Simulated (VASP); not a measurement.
# PtSe2 with PBEsol: from relaxation to properties, part 5 of 5

What structure and properties does PBEsol give PtSe2, and how near are they to the measured ones? The start is a cell from a database of measured crystal structures.

VASP 6.6.1, plane waves and PAW; the level of theory is named at each step.

Still holding for the runs below: The k-mesh is coarse for a metal.

So far. Step 6 (Density of states (PBEsol)): The finer mesh and the other smearing move the Fermi level by +0.11 eV from the 6×6×4 run, one measure of the sampling error in the zero of the bands above. Of the states within 0.3 eV of the Fermi level, the largest shares in the PAW spheres are Pt d 34 % and Se p 31 %. The rest lies in smaller channels or between the spheres. The relaxed cell has a = 3.757, c = 4.866 Å (conventional setting).

## (8) Bands along the symmetry lines (PBEsol + SOC)

This step: PBEsol, spin-orbit coupling; plane waves and PAW (Pt, Se) (VASP 6.6.1).

The mesh alone shows little of the dispersion and can miss band extrema, so KPOINTS_OPT adds a path through the symmetry points after the self-consistent cycle. Spin-orbit coupling needs spinors and the noncollinear program, where each band holds one electron.

INCAR reads:

```
SYSTEM = PtSe2
PREC = Accurate
ENCUT = 400
EDIFF = 1E-06
NELM = 100
ISMEAR = 0
SIGMA = 0.05
LREAL = .FALSE.
ALGO = Normal
GGA = PS
LNONCOLLINEAR = .TRUE.
MAGMOM = 0 0 0 0 0 0 0 0 0
NBANDS = 34
GGA_COMPAT = .FALSE.
LASPH = .TRUE.
LSORBIT = .TRUE.
LMAXMIX = 4
LORBIT = 11
LWAVE = .FALSE.
LCHARG = .FALSE.
KPAR = 2
```

POSCAR reads:

```
PtSe2
1.0
    3.7568604415      0.0000000000      0.0000000000
   -1.8784302207      3.2535365807      0.0000000000
    0.0000000000      0.0000000000      4.8659509471
Pt Se
1 2
Direct
    0.0000000000      0.0000000000      0.0000000000
    0.3333333333      0.6666666667      0.2617192430
    0.6666666667      0.3333333333      0.7382807570
```

KPOINTS reads:

```
Automatic mesh
0
Gamma
5 5 3
0 0 0
```

KPOINTS_OPT reads:

```
Line mode
16
Line-mode
Reciprocal
  0.00000000   0.00000000   0.00000000 GAMMA
  0.50000000   0.00000000   0.00000000 M

  0.50000000   0.00000000   0.00000000 M
  0.33333333   0.33333333   0.00000000 K

  0.33333333   0.33333333   0.00000000 K
  0.00000000   0.00000000   0.00000000 GAMMA

  0.00000000   0.00000000   0.00000000 GAMMA
  0.00000000   0.00000000   0.50000000 A

  0.00000000   0.00000000   0.50000000 A
  0.50000000   0.00000000   0.50000000 L

  0.50000000   0.00000000   0.50000000 L
  0.33333333   0.33333333   0.50000000 H

  0.33333333   0.33333333   0.50000000 H
  0.00000000   0.00000000   0.50000000 A

  0.50000000   0.00000000   0.50000000 L
  0.50000000   0.00000000   0.00000000 M

  0.33333333   0.33333333   0.00000000 K
  0.33333333   0.33333333   0.50000000 H
```

PAW data sets: Pt and Se (PBE family, release 64).

Run with:

```console
mpirun -np 2 vasp_ncl
```

What it wrote:

```text
[... set-up lines as in an earlier step ...]
 entering main loop
       N       E                     dE             d eps       ncg     rms          rms(c)
DAV:   1     0.100619411445E+03    0.10062E+03   -0.85659E+03   824   0.936E+02
DAV:   2    -0.111358960412E+02   -0.11176E+03   -0.10600E+03   986   0.208E+02
DAV:   3    -0.171084212703E+02   -0.59725E+01   -0.58905E+01   968   0.466E+01
DAV:   4    -0.171659694128E+02   -0.57548E-01   -0.57495E-01   936   0.514E+00
DAV:   5    -0.171667419983E+02   -0.77259E-03   -0.77225E-03   990   0.576E-01    0.143E+01
DAV:   6    -0.165638191060E+02    0.60292E+00   -0.42695E+00   850   0.206E+01    0.881E+00
DAV:   7    -0.163473331400E+02    0.21649E+00   -0.83013E-01   846   0.964E+00    0.457E+00
DAV:   8    -0.163267966241E+02    0.20537E-01   -0.73655E-02   872   0.160E+00    0.166E+00
DAV:   9    -0.163199258057E+02    0.68708E-02   -0.10444E-02   930   0.106E+00    0.369E-01
DAV:  10    -0.163195284593E+02    0.39735E-03   -0.27306E-03   902   0.397E-01    0.133E-01
DAV:  11    -0.163195491718E+02   -0.20713E-04   -0.40198E-04   908   0.147E-01    0.366E-02
DAV:  12    -0.163195475617E+02    0.16101E-05   -0.18263E-05   954   0.430E-02    0.172E-02
DAV:  13    -0.163195478804E+02   -0.31878E-06   -0.15826E-06   818   0.885E-03
   1 F= -.16319548E+02 E0= -.16318841E+02  d E =-.141337E-02  mag=     0.0000    -0.0000    -0.0000
 Start KPOINTS_OPT (optional k-point list driver)
k-point batch [1-12\144]
       N       E                     dE             ncg
DAV:   1     0.164313161427E+04   -0.20075E+03      824
DAV:   2     0.292931072692E+03   -0.13502E+04     1018
DAV:   3     0.224176543891E+03   -0.68755E+02     1008
DAV:   4     0.223477073400E+03   -0.69947E+00      910
DAV:   5     0.223465968430E+03   -0.11105E-01      996
DAV:   6     0.223465705140E+03   -0.26329E-03      898
DAV:   7     0.223465696366E+03   -0.87736E-05      992
DAV:   8     0.223465696104E+03   -0.26216E-06      662
[...]
k-point batch [133-144\144]
       N       E                     dE             ncg
DAV:   1     0.147093690491E+04   -0.70458E+04      816
DAV:   2     0.180073074117E+03   -0.12909E+04      970
DAV:   3     0.121189756438E+03   -0.58883E+02      998
DAV:   4     0.120623097302E+03   -0.56666E+00      966
DAV:   5     0.120614064685E+03   -0.90326E-02      964
DAV:   6     0.120613812559E+03   -0.25213E-03     1002
DAV:   7     0.120613804560E+03   -0.79994E-05      962
DAV:   8     0.120613804322E+03   -0.23800E-06      732
```

Elapsed: 2.3 min, on 2 MPI ranks of AMD EPYC 7R43, shared host; peak memory 0.47 GiB; 4.5 min of CPU time.

Parts of OUTCAR (step 8):

```text
   k-points           NKPTS =     12   k-points in BZ     NKDIM =     12   number of bands    NBANDS=     34

   NELECT =      22.0000    total number of electrons

 E-fermi :   6.7022

 k-point     1 :       0.0000    0.0000    0.0000
  band No.  band energies     occupation
    ...
     16       4.2060      1.00000
     17       5.2705      1.00000
     18       5.2705      1.00000
     19       5.8039      1.00000
     20       5.8039      1.00000
     21       7.3727      0.00000
     22       7.3727      0.00000
     23       7.7119      0.00000
     24       7.7119      0.00000
     25       7.8351      0.00000
    ...

  Total        0.1063008      0.1063008     -0.0176969      0.0000000      0.0000000     -0.0000000
  in kB        2.8635089      2.8635089     -0.4767145      0.0000000      0.0000000     -0.0000000
  external PRESSURE =       1.7501011 kB  Pullay stress =       0.0000000 kB

 POSITION                                       TOTAL-FORCE (eV/Angst)
 -----------------------------------------------------------------------------------
      0.00000      0.00000      0.00000        -0.000000      0.000000      0.000000
     -0.00000      2.16902      1.27351        -0.000000      0.000000     -0.153126
      1.87843      1.08451      3.59244         0.000000      0.000000      0.153126
 -----------------------------------------------------------------------------------
    total drift:                               -0.000000      0.000000      0.000000

  FREE ENERGIE OF THE ION-ELECTRON SYSTEM (eV)
  ---------------------------------------------------
  free  energy   TOTEN  =       -16.3195478804 eV

  energy  without entropy=      -16.3181345101  energy(sigma->0) =      -16.31884120

 Spin-Orbit-Coupling matrix elements
 Ion:    1  E_soc:     -0.7330995
 Ion:    2  E_soc:     -0.0307890
 Ion:    3  E_soc:     -0.0307890

 magnetization (x)
# of ion       s       p       d       tot
------------------------------------------
    1       -0.000   0.000   0.000  -0.000
    2       -0.000   0.000   0.000  -0.000
    3        0.000   0.000  -0.000   0.000
--------------------------------------------------
tot         -0.000   0.000  -0.000  -0.000

 magnetization (y)
# of ion       s       p       d       tot
------------------------------------------
    1       -0.000   0.000   0.000  -0.000
    2        0.000   0.000   0.000   0.000
    3        0.000  -0.000   0.000  -0.000
--------------------------------------------------
tot         -0.000   0.000   0.000   0.000

 magnetization (z)
# of ion       s       p       d       tot
------------------------------------------
    1        0.000   0.000   0.000   0.000
    2        0.000   0.000   0.000   0.000
    3        0.000   0.000   0.000   0.000
--------------------------------------------------
tot          0.000   0.000   0.000   0.000

[... 6 parts as in an earlier step ...]

[... 10 further parts left out ...]
```

Numbers from this step:

```yaml
scf_cycles: 13
bands: 34
irreducible_k_points: 12
free_energy_toten: -16.32 eV
energy_at_zero_smearing: -16.32 eV
fermi_energy: 6.702 eV
pressure: 0.1750 GPa
```

On-site spin-orbit energy by atom:

| atom | on-site spin-orbit energy (eV) |
| --- | --- |
| Pt1 | -0.733 |
| Se2 | -0.031 |
| Se3 | -0.031 |

The electronic bands at the labelled points (eV, zero at the Fermi level; # counts the bands kept):

| point | #15 | #16 | #17 | #18 | #19 | #20 | #21 | #22 |
| --- | --- | --- | --- | --- | --- | --- | --- | --- |
| Γ | -0.90 | -0.90 | 0.67 | 0.67 | 1.01 | 1.01 | 1.13 | 1.13 |
| 0.53 of the way | -2.06 | -2.06 | -1.51 | -1.51 | 1.32 | 1.32 | 1.79 | 1.79 |
| M | -3.23 | -3.23 | -2.82 | -2.82 | 0.45 | 0.45 | 2.37 | 2.37 |
| 0.53 of the way | -2.74 | -2.74 | -1.68 | -1.68 | 0.11 | 0.11 | 0.96 | 0.96 |
| K | -1.97 | -1.97 | -1.72 | -1.72 | -0.20 | -0.20 | -0.03 | -0.03 |
| 0.47 of the way | -2.35 | -2.35 | -0.50 | -0.50 | 0.46 | 0.46 | 1.57 | 1.57 |
| Γ | -0.90 | -0.90 | 0.67 | 0.67 | 1.01 | 1.01 | 1.13 | 1.13 |
| 0.53 of the way | -1.31 | -1.31 | -0.83 | -0.83 | 1.68 | 1.68 | 1.73 | 1.73 |
| A | -1.78 | -1.78 | -1.57 | -1.57 | 2.21 | 2.21 | 2.26 | 2.26 |
| 0.47 of the way | -1.50 | -1.50 | -1.11 | -1.11 | 0.57 | 0.57 | 0.99 | 0.99 |
| L | -2.85 | -2.85 | -1.24 | -1.24 | 0.60 | 0.60 | 1.39 | 1.39 |
| 0.47 of the way | -2.44 | -2.44 | -2.13 | -2.13 | 1.40 | 1.40 | 1.94 | 1.94 |
| H | -2.63 | -2.63 | -2.38 | -2.38 | 2.12 | 2.12 | 2.23 | 2.23 |
| 0.53 of the way | -1.37 | -1.37 | -1.21 | -1.21 | -0.11 | -0.11 | 1.40 | 1.40 |
| A | -1.78 | -1.78 | -1.57 | -1.57 | 2.21 | 2.21 | 2.26 | 2.26 |
| jump to L | -2.85 | -2.85 | -1.24 | -1.24 | 0.60 | 0.60 | 1.39 | 1.39 |
| 0.53 of the way | -2.99 | -2.99 | -2.25 | -2.25 | 1.23 | 1.23 | 1.53 | 1.53 |
| M | -3.23 | -3.23 | -2.82 | -2.82 | 0.45 | 0.45 | 2.37 | 2.37 |
| jump to K | -1.97 | -1.97 | -1.72 | -1.72 | -0.20 | -0.20 | -0.03 | -0.03 |
| 0.47 of the way | -2.35 | -2.35 | -2.12 | -2.12 | 0.88 | 0.88 | 0.93 | 0.93 |
| H | -2.63 | -2.63 | -2.38 | -2.38 | 2.12 | 2.12 | 2.23 | 2.23 |

Of the projections kept (Pt, Se), the largest for each band there; the rest of the weight can lie on other orbitals:

| point | #15 | #16 | #17 | #18 | #19 | #20 | #21 | #22 |
| --- | --- | --- | --- | --- | --- | --- | --- | --- |
| Γ | Se 0.89 | Se 0.89 | Se 0.99 | Se 0.99 | Se 0.58 | Se 0.58 | Se 0.54 | Se 0.54 |
| M | Pt 0.92 | Pt 0.92 | Pt 0.84 | Pt 0.84 | Pt 0.62 | Pt 0.62 | Se 0.62 | Se 0.62 |
| K | Pt 0.51 | Pt 0.51 | Pt 0.67 | Pt 0.67 | Pt 0.63 | Pt 0.63 | Pt 0.66 | Pt 0.66 |
| Γ | Se 0.89 | Se 0.89 | Se 0.99 | Se 0.99 | Se 0.58 | Se 0.58 | Se 0.54 | Se 0.54 |
| A | Pt 0.62 | Pt 0.62 | Se 0.92 | Se 0.92 | Se 0.59 | Se 0.59 | Se 0.56 | Se 0.56 |
| L | Se 0.77 | Se 0.77 | Se 0.85 | Se 0.85 | Pt 0.50 | Pt 0.50 | Pt 0.53 | Pt 0.53 |

Force by atom:

| atom | x (eV/Å) | y (eV/Å) | z (eV/Å) | size |
| --- | --- | --- | --- | --- |
| Pt1 | 0.000 | 0.000 | 0.000 | 0.000 |
| Se2 | 0.000 | 0.000 | -0.153 | 0.153 |
| Se3 | 0.000 | 0.000 | 0.153 | 0.153 |

There is no gap at this level.

Of the bands kept, 6 cross the Fermi level on this path (spinor bands, one electron each).

## (9) Relaxing the atoms (PBEsol), changed input

This step: PBEsol; plane waves and PAW (Pt, Se) (VASP 6.6.1).

With the cell held (ISIF = 2), the atoms move to where the forces vanish. Some settings are moved from the usual, to see what they do.

INCAR reads:

```
SYSTEM = PtSe2
PREC = Accurate
ENCUT = 400
EDIFF = 1E-06
NELM = 100
ISMEAR = 0
SIGMA = 0.05
LREAL = On
ALGO = Normal
GGA = PS
NBANDS = 17
LASPH = .TRUE.
LORBIT = 11
LWAVE = .FALSE.
LCHARG = .FALSE.
KPAR = 2
IBRION = 2
NSW = 60
ISIF = 2
EDIFFG = -0.01
NELMIN = 8
```

POSCAR is that of step 8.

KPOINTS reads:

```
Automatic mesh
0
Gamma
6 6 4
0 0 0
```

Run with:

```console
mpirun -np 2 vasp_std
```

What it wrote:

```text
[banner, memory and clock lines left out]
running    2 mpi-ranks, on    1 nodes
 distrk:  each k-point on    1 cores,    2 groups
 distr:  one band on    1 cores,    1 groups

 POSCAR found type information on POSCAR PtSe
 POSCAR found :  2 types and       3 ions
|                                                                             |
|               ----> ADVICE to this user running VASP <----                  |
|                                                                             |
|     You have a (more or less) 'small supercell' and for smaller cells       |
|     it is recommended to use the reciprocal-space projection scheme!        |
|     The real-space optimization is not efficient for small cells and it     |
|     is also less accurate ...                                               |
|     Therefore, set LREAL=.FALSE. in the INCAR file.                         |
|                                                                             |

 [... a notice as in an earlier step ...]

 LDA part: xc-table for (Slater+PW92), standard interpolation
 POSCAR, INCAR and KPOINTS ok, starting setup
 FFT: planning ... GRIDC
 FFT: planning ... GRID_SOFT
 FFT: planning ... GRID
 WAVECAR not read
 entering main loop
       N       E                     dE             d eps       ncg     rms          rms(c)
DAV:   1     0.919529009973E+02    0.91953E+02   -0.88777E+03   840   0.920E+02
DAV:   2    -0.124948750515E+02   -0.10445E+03   -0.10162E+03  1026   0.199E+02
DAV:   3    -0.163608895638E+02   -0.38660E+01   -0.38433E+01   952   0.390E+01
DAV:   4    -0.163871187615E+02   -0.26229E-01   -0.26222E-01  1078   0.357E+00
DAV:   5    -0.163873771903E+02   -0.25843E-03   -0.25842E-03   996   0.328E-01    0.111E+01
DAV:   6    -0.158221325375E+02    0.56524E+00   -0.49411E+00   839   0.195E+01    0.899E+00
DAV:   7    -0.155741690457E+02    0.24796E+00   -0.83741E-01   843   0.884E+00    0.426E+00
DAV:   8    -0.155532550095E+02    0.20914E-01   -0.86108E-02   868   0.180E+00    0.802E-01
DAV:   9    -0.155484792899E+02    0.47757E-02   -0.12651E-02   920   0.107E+00    0.286E-01
DAV:  10    -0.155482851772E+02    0.19411E-03   -0.19402E-03   946   0.260E-01    0.495E-02
DAV:  11    -0.155482953580E+02   -0.10181E-04   -0.11515E-04  1029   0.803E-02    0.246E-02
DAV:  12    -0.155482955867E+02   -0.22871E-06   -0.45604E-06   896   0.165E-02
   1 F= -.15548296E+02 E0= -.15547441E+02  d E =-.155483E+02
 curvature:   0.00 expect dE= 0.000E+00 dE for cont linesearch  0.000E+00
 trial: gam= 0.00000 g(F)=  0.307E-02 g(S)=  0.000E+00 ort = 0.000E+00 (trialstep = 0.100E+01)
 search vector abs. value=  0.307E-02
 bond charge predicted
       N       E                     dE             d eps       ncg     rms          rms(c)
DAV:   1    -0.155502724700E+02   -0.19771E-02   -0.11113E-01   824   0.185E+00    0.132E-01
DAV:   2    -0.155506100734E+02   -0.33760E-03   -0.44309E-03  1026   0.390E-01    0.699E-02
DAV:   3    -0.155506028872E+02    0.71862E-05   -0.85015E-05   925   0.853E-02    0.350E-02
DAV:   4    -0.155506019594E+02    0.92777E-06   -0.62571E-06   962   0.239E-02    0.191E-02
DAV:   5    -0.155506028021E+02   -0.84265E-06   -0.14659E-06   523   0.897E-03    0.216E-03
DAV:   6    -0.155506028417E+02   -0.39647E-07   -0.15832E-07   447   0.294E-03    0.828E-04
DAV:   7    -0.155506028372E+02    0.44849E-08   -0.31091E-08   429   0.147E-03    0.355E-04
DAV:   8    -0.155506028322E+02    0.50247E-08   -0.40259E-09   429   0.447E-04
   2 F= -.15550603E+02 E0= -.15549750E+02  d E =-.230725E-02
[...]
3 F= -.15551036E+02 E0= -.15550184E+02  d E =-.274074E-02
[...]
4 F= -.15551092E+02 E0= -.15550239E+02  d E =-.279650E-02
[...]
5 F= -.15551051E+02 E0= -.15550195E+02  d E =-.275535E-02
[...]
6 F= -.15551109E+02 E0= -.15550256E+02  d E =-.281362E-02
[...]
7 F= -.15551114E+02 E0= -.15550259E+02  d E =-.281791E-02
 curvature:  -2.04 expect dE=-0.227E-04 dE for cont linesearch -0.227E-04
 ZBRENT: interpolating
 opt :   1.9130  next Energy=   -15.551120 (dE=-0.282E-02)
 bond charge predicted
       N       E                     dE             d eps       ncg     rms          rms(c)
DAV:   1    -0.155511184007E+02   -0.48971E-05   -0.53952E-04   826   0.129E-01    0.918E-03
DAV:   2    -0.155511198236E+02   -0.14229E-05   -0.21619E-05  1018   0.273E-02    0.501E-03
DAV:   3    -0.155511196810E+02    0.14260E-06   -0.40983E-07   478   0.608E-03    0.243E-03
DAV:   4    -0.155511195880E+02    0.92956E-07   -0.38484E-08   418   0.186E-03    0.138E-03
DAV:   5    -0.155511194998E+02    0.88292E-07   -0.12482E-08   411   0.801E-04    0.170E-04
DAV:   6    -0.155511195038E+02   -0.40357E-08   -0.19512E-09   411   0.317E-04    0.903E-05
DAV:   7    -0.155511195011E+02    0.26873E-08   -0.38374E-10   411   0.158E-04    0.345E-05
DAV:   8    -0.155511195025E+02   -0.14384E-08   -0.67110E-11   411   0.560E-05
   8 F= -.15551120E+02 E0= -.15550266E+02  d E =-.282392E-02
 curvature:  -0.58 expect dE=-0.110E-07 dE for cont linesearch -0.110E-07
 trial: gam= 0.00000 g(F)=  0.192E-07 g(S)=  0.000E+00 ort =-0.767E-05 (trialstep = 0.118E+01)
 search vector abs. value=  0.193E-07
 reached required accuracy - stopping structural energy minimisation
```

Run time: 76 s. Hardware: 2 MPI ranks; peak memory 0.27 GiB.

OUTCAR, selected parts (step 9):

```text
   NELECT =      22.0000    total number of electrons

 E-fermi :   6.6066

 k-point     1 :       0.0000    0.0000    0.0000
  band No.  band energies     occupation
    ...
      6       2.7903      2.00000
      7       2.7903      2.00000
      8       4.1541      2.00000
      9       5.5068      2.00000
     10       5.5068      2.00000
     11       7.2924      0.00000
     12       7.8380      0.00000
     13       7.8380      0.00000
     14       9.8156      0.00000
     15      10.6487      0.00000
    ...

  Total        0.5796008      0.5796008      2.9497553      0.0000000     -0.0000000     -0.0000000
  in kB       15.6131697     15.6131697     79.4599126      0.0000000     -0.0000000     -0.0000000
  external PRESSURE =      36.8954173 kB  Pullay stress =       0.0000000 kB

 POSITION                                       TOTAL-FORCE (eV/Angst)
 -----------------------------------------------------------------------------------
      0.00000      0.00000      0.00000         0.000000      0.000000      0.000000
     -0.00000      2.16902      1.25706        -0.000000     -0.000000      0.000446
      1.87843      1.08451      3.60889         0.000000      0.000000     -0.000446
 -----------------------------------------------------------------------------------
    total drift:                                0.000000      0.000000      0.000000

  FREE ENERGIE OF THE ION-ELECTRON SYSTEM (eV)
  ---------------------------------------------------
  free  energy   TOTEN  =       -15.5511195025 eV

  energy  without entropy=      -15.5494120620  energy(sigma->0) =      -15.55026578

[... 9 parts as in an earlier step ...]

[... 9 further parts left out ...]
```

CONTCAR:

```
PtSe2
   1.00000000000000
     3.7568604415000002    0.0000000000000000    0.0000000000000000
    -1.8784302207000001    3.2535365807000001    0.0000000000000000
     0.0000000000000000    0.0000000000000000    4.8659509471000000
  Pt              Se
     1     2
Direct
     0.0000000000000000    0.0000000000000000    0.0000000000000000
     0.3333333332999970    0.6666666667000030    0.2583382384173502
     0.6666666667000030    0.3333333332999970    0.7416617615826500
```

The run converged; its settings lie outside those of the reference runs, so its numbers are set aside.

Settings moved from the usual: NELMIN = 8 and LREAL = On.

NELMIN acts on the way to self-consistency or on speed; a fully converged result doesn't depend on them, though slow mixing can meet EDIFF with the stress still off.

## (10) Outcome

| Item | Value |
| --- | --- |
| relaxed volume | 19.83 Å³/atom |
| relaxed conventional cell a, b, c | 3.757, 3.757, 4.866 Å; angles 90.0, 90.0, 120.0° |
| space group after relaxing, within 0.02 Å | P-3m1 (No. 164) |
| band gap | none, a metal |
| DOS at the Fermi level | 0.509 states/eV/cell |
| highest zone-centre mode | 218 cm⁻¹ |
| band gap (PBEsol + SOC) | none, a metal |

What this shows: With PBEsol, PtSe2 relaxes to 19.83 Å³/atom in space group P-3m1 (held by the symmetry of the run) and comes out as a metal. Against the listed cell the volume lies -1.8 % (a +0.8 %, c -3.3 %). Bands along the symmetry lines (PBEsol): Of the bands kept, 3 cross the Fermi level on this path. Vibrations at Γ (PBEsol): The highest mode in this list at Γ, 217.5 cm⁻¹, has its largest share on Se (55 % of the kinetic energy). Bands along the symmetry lines (PBEsol + SOC): Of the bands kept, 6 cross the Fermi level on this path (spinor bands, one electron each). The k-sampling is coarse for a metal, so the Fermi level, pressures and the shape of the cell carry errors. Modes at Γ alone can't show that the crystal is stable at other wave vectors. The bonds form layers, and without a dispersion term the spacing between them, and what depends on it, is unreliable. No search among competing phases was made, and a listed structure need not be the one stable at ambient conditions. All values are for a static lattice at zero temperature.

Comparison with the measured values:

```
                                    quantity  measured          PBEsol
                      lattice constant a (Å)    3.7278  3.757 (+0.8 %)
                      lattice constant c (Å)    5.0813  4.866 (-4.2 %)
Raman mode, Eg, in-plane Se vibration (cm⁻¹)       175    162 (-7.2 %)
   Raman mode, A1g, out-of-plane Se … (cm⁻¹)       205    201 (-2.0 %)
```

Measured values from arxiv:1912.08246 (2019) and arxiv:1703.04242 (2017).

How well it matches: The lattice constant a is off by +0.8 %: fair agreement. The lattice constant c is off by -4.2 %: a clear miss. The Raman mode is off by -7.2 %: a clear miss. The Raman mode is off by -2.0 %: good agreement. The grades are ours: good and fair within 0.7 and 1.5 % for the lattice constant a, 0.8 and 2 % for the lattice constant c and 3 and 7 % for the Raman mode. Zero-point motion and thermal expansion (measured at up to 300 K) are not in the computed lattice constants and Raman mode.

[Lines on the potential files, build, host, timing and source positions are cut from VASP's logs without a mark.]

[Logs are printed without paths, hosts, clocks, repeated set-up lines and the standing remarks that a program may print on its own settings, such as how far it seeks lower states.]

[Hosts, paths, dates, database ids (printed as entryN), source tags and the programs' standing remarks are cut or masked in the printed files.]

[A measured line is paired with the nearest computed mode of its activity, which favours agreement.]

[In band tables of VASP the shares of atoms and orbitals are scaled to a sum of 1 inside the atoms' spheres.]
